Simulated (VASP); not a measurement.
**What goes wrong when the gap of LaCuSeO is computed with a bad input**

Some runs for the gap of LaCuSeO get a fault in the input on purpose. Which of them show, and how? The starting structure is a measured crystal structure from the Crystallography Open Database. The atoms were first relaxed with LDA in that cell, in a run that isn't shown, and the relaxed structure is the one below.

Calculated with VASP 6.6.1; Kohn-Sham DFT with plane waves and PAW; LDA.

### Step 1. The structure

It takes space group P4/nmm (No. 129, tetragonal). Conventional cell: a = 4.067 Å, b = 4.067 Å, c = 8.797 Å, α = 90.00°, β = 90.00°, γ = 90.00°. La has 4 O at 2.37 Å nearest. Nearest to Se lie 4 Cu at 2.50 Å. Nearest to Cu lie 4 Se at 2.50 Å. Nearest to O lie 4 La at 2.37 Å. Farther neighbours and most contacts between anions are not listed.

Structure file:

```xyz
8
Lattice="4.0671 0.0000 0.0000 0.0000 4.0671 0.0000 0.0000 0.0000 8.7975" Properties=species:S:1:pos:R:3 pbc="T T T"
La    0.0000    2.0336    7.5793
La    2.0336    0.0000    1.2182
Se    0.0000    2.0336    2.9505
Se    2.0336    0.0000    5.8470
Cu    0.0000    0.0000    4.3987
Cu    2.0336    2.0336    4.3987
O     0.0000    0.0000    0.0000
O     2.0336    2.0336    0.0000
```

### Step 2. Reference bands

Contents of INCAR:

```
SYSTEM = LaCuSeO
PREC = Accurate
ENCUT = 460
EDIFF = 1E-06
NELM = 100
ISMEAR = 0
SIGMA = 0.03
LREAL = .FALSE.
ALGO = Normal
GGA = CA
NBANDS = 54
LASPH = .TRUE.
LORBIT = 11
LWAVE = .FALSE.
LCHARG = .FALSE.
KPAR = 8
```

Contents of POSCAR:

```
LaCuSeO
1.0
    4.0671200000      0.0000000000      0.0000000000
    0.0000000000      4.0671200000      0.0000000000
    0.0000000000      0.0000000000      8.7975000000
La Se Cu O
2 2 2 2
Direct
    0.0000000000      0.5000000000      0.8615238385
    0.5000000000      0.0000000000      0.1384761615
    0.0000000000      0.5000000000      0.3353802101
    0.5000000000      0.0000000000      0.6646197899
    0.0000000000      0.0000000000      0.5000000000
    0.5000000000      0.5000000000      0.5000000000
    0.0000000000      0.0000000000      0.0000000000
    0.5000000000      0.5000000000      0.0000000000
```

Contents of KPOINTS:

```
Automatic mesh
0
Gamma
6 6 4
0 0 0
```

Contents of KPOINTS_OPT:

```
Line mode
8
Line-mode
Reciprocal
  0.00000000   0.00000000   0.00000000 GAMMA
  0.00000000   0.50000000   0.00000000 X

  0.00000000   0.50000000   0.00000000 X
  0.50000000   0.50000000   0.00000000 M

  0.50000000   0.50000000   0.00000000 M
  0.00000000   0.00000000   0.00000000 GAMMA

  0.00000000   0.00000000   0.00000000 GAMMA
  0.00000000   0.00000000   0.50000000 Z

  0.00000000   0.00000000   0.50000000 Z
  0.00000000   0.50000000   0.50000000 R

  0.00000000   0.50000000   0.50000000 R
  0.50000000   0.50000000   0.50000000 A

  0.50000000   0.50000000   0.50000000 A
  0.00000000   0.00000000   0.50000000 Z

  0.00000000   0.50000000   0.00000000 X
  0.00000000   0.50000000   0.50000000 R

  0.50000000   0.50000000   0.00000000 M
  0.50000000   0.50000000   0.50000000 A
```

PAW data sets: La, Se, Cu and O (LDA family, release 64).

Launch:

```
> mpirun -np 8 vasp_std
```

Output:

```text
[banner, memory and clock lines left out]
running    8 mpi-ranks, on    1 nodes
 distrk:  each k-point on    1 cores,    8 groups
 distr:  one band on    1 cores,    1 groups

 POSCAR found type information on POSCAR LaSeCuO
 POSCAR found :  4 types and       8 ions
|                                                                             |
|           W    W    AA    RRRRR   N    N  II  N    N   GGGG   !!!           |
|           W    W   A  A   R    R  NN   N  II  NN   N  G    G  !!!           |
|           W    W  A    A  R    R  N N  N  II  N N  N  G       !!!           |
|           W WW W  AAAAAA  RRRRR   N  N N  II  N  N N  G  GGG   !            |
|           WW  WW  A    A  R   R   N   NN  II  N   NN  G    G                |
|           W    W  A    A  R    R  N    N  II  N    N   GGGG   !!!           |
|                                                                             |
|     For optimal performance we recommend to set                             |
|       NCORE = 2 up to number-of-cores-per-socket                            |
|     NCORE specifies how many cores store one orbital (NPAR=cpu/NCORE).      |
|     This setting can greatly improve the performance of VASP for DFT.       |
|     The default, NCORE=1 might be grossly inefficient on modern             |
|     multi-core architectures or massively parallel machines. Do your        |
|     Unfortunately you need to use the default for GW and RPA                |
|     calculations (for HF NCORE is supported but not extensively tested      |
|     yet).                                                                   |
|                                                                             |

 LDA part: xc-table for (Slater(with rela. corr.)+CA(PZ))
 , standard interpolation
 POSCAR, INCAR and KPOINTS ok, starting setup
 FFT: planning ... GRIDC
 FFT: planning ... GRID_SOFT
 FFT: planning ... GRID
 WAVECAR not read
 entering main loop
       N       E                     dE             d eps       ncg     rms          rms(c)
DAV:   1     0.698021896498E+03    0.69802E+03   -0.22582E+04  3378   0.171E+03
DAV:   2     0.119110357749E+03   -0.57891E+03   -0.50280E+03  3502   0.354E+02
DAV:   3    -0.429689528344E+02   -0.16208E+03   -0.14613E+03  4104   0.193E+02
DAV:   4    -0.647952526339E+02   -0.21826E+02   -0.20409E+02  5184   0.733E+01
DAV:   5    -0.663767896281E+02   -0.15815E+01   -0.15207E+01  5738   0.213E+01    0.361E+01
DAV:   6    -0.935183125728E+02   -0.27142E+02   -0.66439E+02  5044   0.297E+02    0.319E+01
DAV:   7    -0.643215514986E+02    0.29197E+02   -0.13795E+02  5508   0.119E+02    0.153E+01
DAV:   8    -0.582079701580E+02    0.61136E+01   -0.17746E+01  5666   0.515E+01    0.688E+00
DAV:   9    -0.576344935032E+02    0.57348E+00   -0.50726E+00  5832   0.152E+01    0.498E+00
DAV:  10    -0.566636698459E+02    0.97082E+00   -0.23382E+00  5416   0.315E+01    0.114E+00
DAV:  11    -0.567996936649E+02   -0.13602E+00   -0.16983E+00  6034   0.737E+00    0.149E+00
DAV:  12    -0.567835108953E+02    0.16183E-01   -0.33292E-01  5660   0.803E+00    0.823E-01
DAV:  13    -0.567829673262E+02    0.54357E-03   -0.92363E-02  5712   0.280E+00    0.451E-01
DAV:  14    -0.567783607766E+02    0.46065E-02   -0.13333E-02  6000   0.150E+00    0.254E-01
DAV:  15    -0.567783018962E+02    0.58880E-04   -0.15213E-02  5584   0.104E+00    0.133E-01
DAV:  16    -0.567782230152E+02    0.78881E-04   -0.19564E-03  5272   0.383E-01    0.807E-02
DAV:  17    -0.567781386116E+02    0.84404E-04   -0.26887E-04  6016   0.165E-01    0.231E-02
DAV:  18    -0.567781440910E+02   -0.54794E-05   -0.22214E-04  5776   0.158E-01    0.204E-02
DAV:  19    -0.567781415559E+02    0.25351E-05   -0.48000E-05  5608   0.564E-02    0.134E-02
DAV:  20    -0.567781404907E+02    0.10652E-05   -0.71975E-06  4432   0.161E-02    0.886E-03
DAV:  21    -0.567781391235E+02    0.13672E-05   -0.31387E-06  4280   0.206E-02    0.145E-03
DAV:  22    -0.567781396866E+02   -0.56316E-06   -0.63470E-06  3544   0.102E-02
   1 F= -.56778140E+02 E0= -.56778140E+02  d E =-.178259E-22
 Start KPOINTS_OPT (optional k-point list driver)
k-point batch [1-30\72]
       N       E                     dE             ncg
DAV:   1     0.191576298697E+05   -0.13023E+05     3372
DAV:   2     0.218215349894E+04   -0.16975E+05     3408
DAV:   3    -0.231217237581E+04   -0.44943E+04     3958
DAV:   4    -0.297966710075E+04   -0.66749E+03     5320
DAV:   5    -0.301684451189E+04   -0.37177E+02     5866
DAV:   6    -0.301916777374E+04   -0.23233E+01     5664
DAV:   7    -0.301932424854E+04   -0.15647E+00     5840
DAV:   8    -0.301933558929E+04   -0.11341E-01     5736
DAV:   9    -0.301933612821E+04   -0.53892E-03     5840
DAV:  10    -0.301933616554E+04   -0.37326E-04     5264
DAV:  11    -0.301933616717E+04   -0.16308E-05     3240
DAV:  12    -0.301933616748E+04   -0.30603E-06     2304
[...]
k-point batch [61-72\72]
       N       E                     dE             ncg
DAV:   1     0.365953091955E+05   -0.16683E+05     1310
DAV:   2     0.298938166713E+05   -0.67015E+04     1384
DAV:   3     0.280865514610E+05   -0.18073E+04     1590
DAV:   4     0.278195432443E+05   -0.26701E+03     2074
DAV:   5     0.278039700599E+05   -0.15573E+02     2400
DAV:   6     0.278029345850E+05   -0.10355E+01     2352
DAV:   7     0.278028720739E+05   -0.62511E-01     2352
DAV:   8     0.278028681958E+05   -0.38781E-02     2360
DAV:   9     0.278028680136E+05   -0.18219E-03     2384
DAV:  10     0.278028680029E+05   -0.10726E-04     2064
DAV:  11     0.278028680024E+05   -0.46160E-06     1360
```

The job ended after 51 s (8 MPI ranks of Intel Xeon 6975P-C (Granite Rapids), shared host; peak memory 3.6 GiB).

The logs omit lines about the potential files and the build; timing stands in the text.

Parts of OUTCAR (step 2):

```text
ion  position               nearest neighbor table
   1  0.000  0.500  0.862-   7 2.37   8 2.37   7 2.37   8 2.37
   2  0.500  0.000  0.138-   7 2.37   8 2.37   8 2.37   7 2.37
   3  0.000  0.500  0.335-   5 2.50   6 2.50   5 2.50   6 2.50
   4  0.500  0.000  0.665-   5 2.50   6 2.50   6 2.50   5 2.50
   5  0.000  0.000  0.500-   3 2.50   4 2.50   3 2.50   4 2.50
   6  0.500  0.500  0.500-   3 2.50   4 2.50   4 2.50   3 2.50
   7  0.000  0.000  0.000-   1 2.37   2 2.37   1 2.37   2 2.37
   8  0.500  0.500  0.000-   1 2.37   2 2.37   2 2.37   1 2.37

  LATTYP: Found a simple tetragonal cell.
 ALAT       =     4.0671200000
 C/A-ratio  =     2.1630785421

 Subroutine GETGRP returns: Found 16 space group operations
 (whereof  8 operations were pure point group operations)

The static configuration has the point symmetry D_2d.
 The point group associated with its full space group is D_4h.

 Found     30 irreducible k-points:

   k-points           NKPTS =     30   k-points in BZ     NKDIM =     30   number of bands    NBANDS=     54

   dimension x,y,z NGX =    28 NGY =   28 NGZ =   64
   dimension x,y,z NGXF=    56 NGYF=   56 NGZF=  128

   ENCUT  =  460.0 eV  33.81 Ry    5.81 a.u.   7.11  7.11 15.38*2*pi/ulx,y,z

   NELECT =      68.0000    total number of electrons

 k-points in reciprocal lattice and weights: Automatic mesh
   0.00000000  0.00000000  0.00000000       0.007
   0.16666667  0.00000000  0.00000000       0.028
   0.33333333  0.00000000  0.00000000       0.028
   0.50000000  0.00000000  0.00000000       0.014
   0.16666667  0.16666667  0.00000000       0.028
   0.33333333  0.16666667  0.00000000       0.056
   0.50000000  0.16666667  0.00000000       0.028
   0.33333333  0.33333333  0.00000000       0.028
   0.50000000  0.33333333  0.00000000       0.028
[...]
0.50000000  0.33333333  0.50000000       0.028
   0.50000000  0.50000000  0.50000000       0.007

 average (electrostatic) potential at core
       1 -96.3439       2 -96.3439       3 -57.5819       4 -57.5819       5 -64.5192
       6 -64.5192       7 -69.2442       8 -69.2442

 E-fermi :   7.0894

 k-point     1 :       0.0000    0.0000    0.0000
  band No.  band energies     occupation
    ...
     30       5.2538      2.00000
     31       5.3890      2.00000
     32       6.4098      2.00000
     33       6.8904      2.00000
     34       6.8904      2.00000
     35       8.3097      0.00000
     36       8.3113      0.00000
     37       8.7936      0.00000
     38       8.9130      0.00000
     39       9.3888      0.00000
    ...

 k-point     2 :       0.1667    0.0000    0.0000
  band No.  band energies     occupation
    ...
     30       5.0513      2.00000
     31       5.6043      2.00000
     32       6.3041      2.00000
     33       6.3341      2.00000
     34       6.7884      2.00000
     35       8.6313      0.00000
     36       8.7239      0.00000
     37       9.2864      0.00000
     38       9.4155      0.00000
     39       9.4414      0.00000
    ...

 k-point     3 :       0.3333    0.0000    0.0000
  band No.  band energies     occupation
    ...
     30       4.7805      2.00000
     31       5.8711      2.00000
     32       5.9731      2.00000
     33       6.0811      2.00000
     34       6.5127      2.00000
     35       8.8053      0.00000
     36       8.9521      0.00000
     37       9.1441      0.00000
     38       9.3697      0.00000
     39       9.6013      0.00000
    ...

  Total       -5.8082548     -5.8082548     -4.9279395      0.0000000      0.0000000      0.0000000
  in kB      -63.9474155    -63.9474155    -54.2553666      0.0000000      0.0000000      0.0000000
  external PRESSURE =     -60.7167325 kB  Pullay stress =       0.0000000 kB

  energy-cutoff  :      460.00
  volume of cell :      145.52
      direct lattice vectors                 reciprocal lattice vectors
     4.067120000  0.000000000  0.000000000     0.245874230  0.000000000  0.000000000
     0.000000000  4.067120000  0.000000000     0.000000000  0.245874230  0.000000000
     0.000000000  0.000000000  8.797500000     0.000000000  0.000000000  0.113668656

 POSITION                                       TOTAL-FORCE (eV/Angst)
 -----------------------------------------------------------------------------------
      0.00000      2.03356      7.57926        -0.000000      0.000000      0.009889
      2.03356      0.00000      1.21824        -0.000000     -0.000000     -0.009889
      0.00000      2.03356      2.95051        -0.000000      0.000000     -0.002595
      2.03356      0.00000      5.84699        -0.000000      0.000000      0.002595
      0.00000      0.00000      4.39875        -0.000000      0.000000      0.000000
      2.03356      2.03356      4.39875         0.000000      0.000000      0.000000
      0.00000      0.00000      0.00000        -0.000000      0.000000      0.000000
      2.03356      2.03356      0.00000        -0.000000     -0.000000      0.000000
 -----------------------------------------------------------------------------------
    total drift:                                0.000000      0.000000      0.000000

  FREE ENERGIE OF THE ION-ELECTRON SYSTEM (eV)
  ---------------------------------------------------
  free  energy   TOTEN  =       -56.7781396866 eV

  energy  without entropy=      -56.7781396866  energy(sigma->0) =      -56.77813969

 total charge
# of ion       s       p       d       f       tot
--------------------------------------------------
    1        2.033   5.664   0.655   0.254   8.606
    2        2.033   5.664   0.655   0.254   8.606
    3        1.435   2.392   0.047   0.000   3.873
    4        1.435   2.392   0.047   0.000   3.873
    5        0.345   0.324   9.286   0.000   9.955
    6        0.345   0.324   9.286   0.000   9.955
    7        1.566   3.448   0.000   0.000   5.014
    8        1.566   3.448   0.000   0.000   5.014
--------------------------------------------------
tot         10.758  23.655  19.975   0.508  54.895

[... 3 further parts left out ...]
```

Spin-orbit coupling is off here; with elements this heavy it can split and shift levels by tenths of an eV. At this level the cell is under a tension of 6.1 GPa, so at these settings it is away from equilibrium.

The reference gap is 1.419 eV.

### Step 3. Bands with one electron missing

A slip made on purpose: one electron missing. Against step 2 the input has NELECT = 67 (also changed: NELM).

INCAR, as its differences from that of step 2:

```diff
@@ -4,3 +4,3 @@
 EDIFF = 1E-06
-NELM = 100
+NELM = 60
 ISMEAR = 0
@@ -16 +16,2 @@
 KPAR = 8
+NELECT = 67
```

POSCAR is that of step 2.

KPOINTS is that of step 2.

KPOINTS_OPT is that of step 2.

Launch:

```
> mpirun -np 8 vasp_std
```

Output:

```text
[banner, memory and clock lines left out]
running    8 mpi-ranks, on    1 nodes
[...]
[... a notice as in an earlier step ...]

 LDA part: xc-table for (Slater(with rela. corr.)+CA(PZ))
 , standard interpolation
 POSCAR, INCAR and KPOINTS ok, starting setup
[...]
entering main loop
       N       E                     dE             d eps       ncg     rms          rms(c)
DAV:   1     0.679719803996E+03    0.67972E+03   -0.21883E+04  3378   0.167E+03
DAV:   2     0.108603334930E+03   -0.57112E+03   -0.49306E+03  3502   0.347E+02
DAV:   3    -0.516362058817E+02   -0.16024E+03   -0.14389E+03  4104   0.190E+02
DAV:   4    -0.731866616223E+02   -0.21550E+02   -0.20192E+02  5184   0.724E+01
DAV:   5    -0.747133775540E+02   -0.15267E+01   -0.14693E+01  5738   0.208E+01BRMIX: very serious problems
 the old and the new charge density differ
 old charge density:    68.00000 new   67.00000
BRMIX: very serious problems
 the old and the new charge density differ
 old charge density:    68.00000 new   67.00000
BRMIX: very serious problems
[...]
DAV:  20    -0.630877659410E+02    0.11229E-05   -0.36623E-06  3704   0.267E-02    0.504E-03
DAV:  21    -0.630877659559E+02   -0.14835E-07   -0.67683E-06  3944   0.122E-02
   1 F= -.63087766E+02 E0= -.63087421E+02  d E =-.690379E-03
 Start KPOINTS_OPT (optional k-point list driver)
k-point batch [1-30\72]
       N       E                     dE             ncg
DAV:   1     0.182826715379E+05   -0.13165E+05     3370
DAV:   2     0.168999754240E+04   -0.16593E+05     3424
DAV:   3    -0.282820463618E+04   -0.45182E+04     4080
DAV:   4    -0.342365793641E+04   -0.59545E+03     5146
[...]
DAV:   9    -0.345958728619E+04   -0.45932E-03     5896
DAV:  10    -0.345958731434E+04   -0.28146E-04     5096
DAV:  11    -0.345958731525E+04   -0.90807E-06     3304
[...]
k-point batch [61-72\72]
       N       E                     dE             ncg
DAV:   1     0.356000209480E+05   -0.16513E+05     1310
DAV:   2     0.290439271213E+05   -0.65561E+04     1392
DAV:   3     0.272476868223E+05   -0.17962E+04     1648
DAV:   4     0.270182183087E+05   -0.22947E+03     2060
[...]
DAV:   9     0.270028408976E+05   -0.19193E-03     2360
DAV:  10     0.270028408845E+05   -0.13108E-04     2144
DAV:  11     0.270028408841E+05   -0.42859E-06     1408
```

Elapsed: 46 s, on 8 MPI ranks; peak memory 3.6 GiB; 6 min of CPU time.

From OUTCAR (step 3):

```text
  Total      -16.6829521    -16.6829521    -16.3001266      0.0000000      0.0000000      0.0000000
  in kB     -183.6750796   -183.6750796   -179.4602675      0.0000000      0.0000000      0.0000000
  external PRESSURE =    -182.2701422 kB  Pullay stress =       0.0000000 kB

 POSITION                                       TOTAL-FORCE (eV/Angst)
 -----------------------------------------------------------------------------------
      0.00000      2.03356      7.57926         0.000000      0.000000      0.912785
      2.03356      0.00000      1.21824         0.000000     -0.000000     -0.912785
      0.00000      2.03356      2.95051         0.000000      0.000000      0.869861
      2.03356      0.00000      5.84699         0.000000     -0.000000     -0.869861
      0.00000      0.00000      4.39875         0.000000      0.000000      0.000000
      2.03356      2.03356      4.39875         0.000000     -0.000000      0.000000
      0.00000      0.00000      0.00000         0.000000      0.000000      0.000000
      2.03356      2.03356      0.00000        -0.000000     -0.000000      0.000000
 -----------------------------------------------------------------------------------
    total drift:                                0.000000      0.000000      0.000000

  FREE ENERGIE OF THE ION-ELECTRON SYSTEM (eV)
  ---------------------------------------------------
  free  energy   TOTEN  =       -63.0877659559 eV

  energy  without entropy=      -63.0870755766  energy(sigma->0) =      -63.08742077

[... 2 parts as in an earlier step ...]

[... 1 further part left out ...]
[key lines of the parts left out:]
E-fermi :   5.8423
```

With one electron missing there is no gap to read, since by its occupations the run counts as a metal (its levels may still leave one).

(Continued in part 2 of 2.)

[Lines on the potential files, build, host, timing and source positions are cut from VASP's logs without a mark.]

[Logs are printed without paths, hosts, clocks, repeated set-up lines and the standing remarks that a program may print on its own settings, such as how far it seeks lower states.]

[Hosts, paths, dates, database ids (printed as entryN), source tags and the programs' standing remarks are cut or masked in the printed files.]
